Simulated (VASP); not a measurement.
# Cd16Te15 (a cell with a defect) in VASP: notebook, part 2 of 2

VASP 6.6.1.

### Step 3. Single point, PBE

File INCAR:

```
SYSTEM = Cd16Te15
PREC = Accurate
ENCUT = 400
EDIFF = 1E-6
ISMEAR = -1
SIGMA = 0.01
LREAL = Auto
LASPH = .TRUE.
NELM = 120
ALGO = Normal
ISIF = 2
LWAVE = .FALSE.
LCHARG = .TRUE.
GGA = PE
LELF = .TRUE.
LVHAR = .TRUE.
NBANDS = 162
NELECT = 280.0
GGA_COMPAT = .FALSE.
```

File KPOINTS:

```
Automatic mesh
0
Gamma
  1 1 1
  0.25 0.25 0.25
```

File POSCAR:

```
Cd16Te15
1.0
   -6.5562488700      6.5562488700     -6.5562488700
    6.5562488700      6.5562488700      6.5562488700
    6.5562488700     -6.5562488700     -6.5562488700
Cd Te
16 15
Direct
    0.0014612602      0.0001172439      0.0544173486
    0.0014285792      0.3031837276      0.7513419907
    0.0014520650      0.4964438321      0.4962367134
    0.0015027795      0.7448557404      0.2477194414
    0.3044988157      0.0001061999      0.7513752499
    0.2565903806      0.2551638619      0.5027939196
    0.2499941209      0.5037259516      0.2549367200
    0.2565509166      0.7517200920      0.0064538366
    0.4978661879      0.0001079587      0.4962332405
    0.5051781589      0.2486720588      0.2550891310
    0.5050126111      0.5037218332     -0.0001049103
    0.4978300986      0.7448515347      0.7514066118
    0.7463164440      0.0000991932      0.2477754276
    0.7528668513      0.2551714662      0.0065073512
    0.7463425349      0.4964545800      0.7513718675
    0.6985229293      0.6972246773      0.4484237052
   -0.2448769293     -0.5023175440      0.5050319168
    0.0015017701      0.2464721938      0.4952644403
    0.0014509294      0.4999713031      0.2513488355
    0.0014082477      0.7440006488     -0.0022597536
    0.2478465905      0.0000416410      0.4952306229
    0.2575844880      0.2561920675      0.2538209157
    0.2575233075      0.5026954189      0.0074376046
    0.2478400207      0.7439849285      0.7513086700
    0.5014407884      0.0001202989      0.2513536001
    0.5038894497      0.2561872124      0.0074879219
    0.5014468554      0.4999675849      0.7513606537
    0.4989508086      0.7537013412      0.5049996868
    0.7453145503      0.0000489297     -0.0022397625
    0.7453554619      0.2464770363      0.7514219218
    0.7550896018      0.7536910334      0.2488434063
```

Potentials or basis: VASP PAW PBE potentials, release 64 (Cd, Te).

The run is started by

```console
cat potpaw_PBE.64/Cd/POTCAR potpaw_PBE.64/Te/POTCAR > POTCAR
mpirun -np 1 vasp_std > vasp.out
```

OUTCAR:

```text
SYSTEM = Cd16Te15
   PREC = Accurate
   ENCUT = 400
   EDIFF = 1E-6
   ISMEAR = -1
   LREAL = Auto
   LASPH = .TRUE.
   NELM = 120
   ISIF = 2
   GGA = PE
   NELECT = 280.0

 ion  position               nearest neighbor table
   1  0.001  0.000  0.054-  20 2.76  22 2.76  29 2.76
   2  0.001  0.303  0.751-  30 2.76  18 2.76  23 2.76
   3  0.001  0.496  0.496-  19 2.79  18 2.84  24 2.84  17 2.84
   4  0.002  0.745  0.248-  19 2.79  20 2.84  21 2.84  31 2.84
   5  0.304  0.000  0.751-  26 2.76  24 2.76  21 2.76
   6  0.257  0.255  0.503-  27 2.79  22 2.83  18 2.84  21 2.84
   7  0.250  0.504  0.255-  19 2.79  28 2.84  23 2.84  22 2.84
   8  0.257  0.752  0.006-  25 2.79  23 2.84  24 2.84  20 2.84
   9  0.498  0.000  0.496-  25 2.79  21 2.84  30 2.84  28 2.84
  10  0.505  0.249  0.255-  25 2.79  17 2.83  26 2.84  22 2.84
  11  0.505  0.504  1.000-  27 2.79  31 2.84  23 2.84  26 2.84
  12  0.498  0.745  0.751-  27 2.79  24 2.84  29 2.84  28 2.84
  13  0.746  0.000  0.248-  25 2.79  29 2.84  18 2.84  31 2.84
  14  0.753  0.255  0.007-  19 2.79  26 2.83  30 2.84  29 2.84
  15  0.746  0.496  0.751-  27 2.79  30 2.84  20 2.84  17 2.84
  16  0.699  0.697  0.448-  31 2.76  28 2.76  17 2.76
  17  0.755  0.498  0.505-  16 2.76  10 2.83   3 2.84  15 2.84
  18  0.002  0.246  0.495-   2 2.76   3 2.84   6 2.84  13 2.84
  19  0.001  0.500  0.251-   3 2.79  14 2.79   4 2.79   7 2.79
  20  0.001  0.744  0.998-   1 2.76   4 2.84  15 2.84   8 2.84
  21  0.248  0.000  0.495-   5 2.76   9 2.84   4 2.84   6 2.84
  22  0.258  0.256  0.254-   1 2.76   6 2.83  10 2.84   7 2.84
  23  0.258  0.503  0.007-   2 2.76   8 2.84  11 2.84   7 2.84
  24  0.248  0.744  0.751-   5 2.76  12 2.84   8 2.84   3 2.84
  25  0.501  0.000  0.251-   8 2.79  10 2.79   9 2.79  13 2.79
  26  0.504  0.256  0.007-   5 2.76  14 2.83  10 2.84  11 2.84
  27  0.501  0.500  0.751-  15 2.79  12 2.79   6 2.79  11 2.79
  28  0.499  0.754  0.505-  16 2.76   7 2.84   9 2.84  12 2.84
  29  0.745  0.000  0.998-   1 2.76  13 2.84  12 2.84  14 2.84
  30  0.745  0.246  0.751-   2 2.76  15 2.84  14 2.84   9 2.84
  31  0.755  0.754  0.249-  16 2.76  11 2.84  13 2.84   4 2.84

  LATTYP: Found a body centered cubic cell.
 ALAT       =    13.1124977400

  Lattice vectors:

[... 191 lines left out ...]
   AEXX    =    0.0000 exact exchange contribution
   IVDW    =     0    specifies the selected vdW correction
   LEPSILON=     F    determine dielectric tensor
   LRPA    =     F    only Hartree local field effects (RPA)
 non-spin polarized calculation
  energy-cutoff  :      400.00
  volume of cell :     1127.27
 maximum number of plane-waves:     20544
 NGX is ok and might be reduce to    80
   NGX = 37   NGY = 37   NGZ = 37

 number of electron     280.0000004 magnetization

 Free energy of the ion-electron system (eV)
  ---------------------------------------------------
  ext. energy  EPLUGINS =         0.00000000
  ---------------------------------------------------
  free energy    TOTEN  =       -75.82161022 eV

  energy without entropy =      -75.82161022  energy(sigma->0) =      -75.82161022

 E-fermi :   1.6815     XC(G=0):  -8.1398

 val. band max:        1.3887556927   @ k =   0.2500   0.2500   0.2500
 cond. band min:       3.5492830680   @ k =   0.2500   0.2500   0.2500
 fundamental gap:      2.1605273754
 Fermi energy:         1.6815369006

 k-point     1 :       0.2500    0.2500    0.2500
  band No.  band energies     occupation
      1      -9.0974      2.00000
      2      -9.0971      2.00000
      3      -9.0971      2.00000
      4      -9.0461      2.00000
      5      -8.8611      2.00000
      6      -8.8610      2.00000
[... 144 lines left out ...]
    151       4.7243      0.00000
    152       4.7429      0.00000
 [bands above 152 left out]

------------------------ aborting loop because EDIFF is reached ----------------------------------------

  FORCE on cell =-STRESS in cart. coord.  units (eV):
  Direction    XX          YY          ZZ          XY          YZ          ZX
  --------------------------------------------------------------------------------------
  -------------------------------------------------------------------------------------
  Total       -2.1794508     -2.1833190     -2.2393127      0.0026037     -0.0054225     -0.0058828
  in kB       -3.0976431     -3.1031408     -3.1827244      0.0037006     -0.0077070     -0.0083612
  external PRESSURE =      -3.1278361 kB  Pullay stress =       0.0000000 kB

 VOLUME and BASIS-vectors are now :
 -----------------------------------------------------------------------------
  energy-cutoff  :      400.00
  volume of cell :     1127.27
      direct lattice vectors                 reciprocal lattice vectors
    -6.556248870  6.556248870 -6.556248870     0.000000000  0.076263121 -0.076263121
     6.556248870  6.556248870  6.556248870     0.076263121  0.076263121  0.000000000
     6.556248870 -6.556248870 -6.556248870     0.076263121  0.000000000 -0.076263121

 POSITION                                       TOTAL-FORCE (eV/Angst)
 -----------------------------------------------------------------------------------
      0.34796     -0.34642     -0.36559        -0.003192      0.003407      0.005505
      6.90437     -2.92887     -2.94760        -0.004501     -0.004016     -0.003062
      6.49874      0.01088     -0.00816        -0.000282     -0.001232      0.002188
      6.49772      3.26920      3.24950         0.001360     -0.001137      0.001836
      2.93053     -2.92914     -6.92188         0.003420     -0.003625      0.005276
      3.28709      0.05875     -3.30579         0.000051     -0.000251      0.000671
[... 23 lines left out ...]
      1.65574      1.57619     -8.19728        -0.002423     -0.009809      0.000567
      1.62231      8.26046     -1.64065         0.001293      0.010992     -0.002180
 -----------------------------------------------------------------------------------
    total drift:                               -0.001344     -0.002759     -0.052454

  FREE ENERGIE OF THE ION-ELECTRON SYSTEM (eV)
  ---------------------------------------------------
  free  energy   TOTEN  =       -75.8216102239 eV

  energy  without entropy=      -75.8216102239  energy(sigma->0) =      -75.82161022
```

OSZICAR:

```text
N       E                     dE             d eps       ncg     rms          rms(c)
DAV:   1     0.167512076738E+04    0.16751E+04   -0.10783E+05   324   0.122E+03
DAV:   2     0.349594676823E+02   -0.16402E+04   -0.15961E+04   358   0.322E+02
DAV:   3    -0.770977018940E+02   -0.11206E+03   -0.11124E+03   360   0.822E+01
DAV:   4    -0.795307451199E+02   -0.24330E+01   -0.24260E+01   376   0.104E+01
DAV:   5    -0.795754776125E+02   -0.44732E-01   -0.44719E-01   360   0.155E+00    0.208E+01
DAV:   6    -0.761199483329E+02    0.34555E+01   -0.87017E+00   352   0.115E+01    0.171E+01
DAV:   7    -0.758277851275E+02    0.29216E+00   -0.38066E+00   336   0.404E+00    0.609E+00
DAV:   8    -0.758202006261E+02    0.75845E-02   -0.29687E-01   344   0.223E+00    0.248E+00
DAV:   9    -0.758216763984E+02   -0.14758E-02   -0.36126E-02   352   0.719E-01    0.735E-01
DAV:  10    -0.758203476791E+02    0.13287E-02   -0.10014E-02   344   0.352E-01    0.330E-01
DAV:  11    -0.758216206979E+02   -0.12730E-02   -0.61258E-03   328   0.229E-01    0.188E-01
DAV:  12    -0.758214358754E+02    0.18482E-03   -0.11874E-03   344   0.135E-01    0.924E-02
DAV:  13    -0.758216262186E+02   -0.19034E-03   -0.51624E-04   328   0.433E-02    0.181E-01
DAV:  14    -0.758216029624E+02    0.23256E-04   -0.21850E-04   344   0.420E-02    0.414E-02
DAV:  15    -0.758216092390E+02   -0.62765E-05   -0.26190E-05   344   0.107E-02    0.840E-03
DAV:  16    -0.758216102239E+02   -0.98491E-06   -0.36790E-06   240   0.543E-03
   1 F= -.75821610E+02 E0= -.75821610E+02  d E =-.355874E-12
```

stdout:

```text
POSCAR found type information on POSCAR CdTe
 POSCAR found :  2 types and      31 ions
 scaLAPACK will be used
 LDA part: xc-table for (Slater+PW92), standard interpolation
 POSCAR, INCAR and KPOINTS ok, starting setup
 FFT: planning ... GRIDC
 FFT: planning ... GRID_SOFT
 FFT: planning ... GRID
 WAVECAR not read
 entering main loop
 the old and the new charge density differ
 old charge density:   282.00000 new  280.00000
    0.208E+01
```

It took 12 min on 1 thread of Intel Xeon 8259CL, shared host; peak memory 0.96 GiB.

Results:

```
Free energy   : -75.8216 eV
Largest force : 0.019 eV/Å
```

Forces on the atoms (eV/Å):
```
Cd  -0.003  0.003  0.006
Cd  -0.005 -0.004 -0.003
Cd   0.000 -0.001  0.002
Cd   0.001 -0.001  0.002
Cd   0.003 -0.004  0.005
Cd   0.000  0.000  0.001
Cd   0.001  0.000  0.002
Cd   0.000  0.000  0.003
Cd   0.001 -0.001  0.001
Cd  -0.001 -0.001  0.003
Cd   0.000  0.001  0.002
Cd  -0.001  0.001  0.002
Cd  -0.001  0.001  0.001
Cd   0.000  0.000  0.000
Cd  -0.001 -0.001  0.002
Cd   0.003  0.003 -0.002
Te   0.001  0.000 -0.006
Te  -0.010 -0.001  0.000
Te  -0.001  0.002 -0.016
Te  -0.011  0.003  0.000
Te   0.000  0.000  0.017
Te   0.000  0.010  0.004
Te  -0.001 -0.001 -0.009
Te   0.003 -0.012  0.000
Te   0.000  0.000 -0.019
Te   0.012 -0.001  0.003
Te   0.000  0.001 -0.016
Te   0.011  0.001 -0.001
Te   0.001 -0.001  0.017
Te  -0.002 -0.010  0.001
Te   0.001  0.011 -0.002
```

Caveat: the k points lie up to 0.68 Å⁻¹ apart; the cell carries a net charge on a neutralising background, which shifts energy and pressure; the cell is charged against a uniform background, so pressure and absolute levels hang on convention; spin-orbit coupling is left out, which moves the levels of the heavy elements.
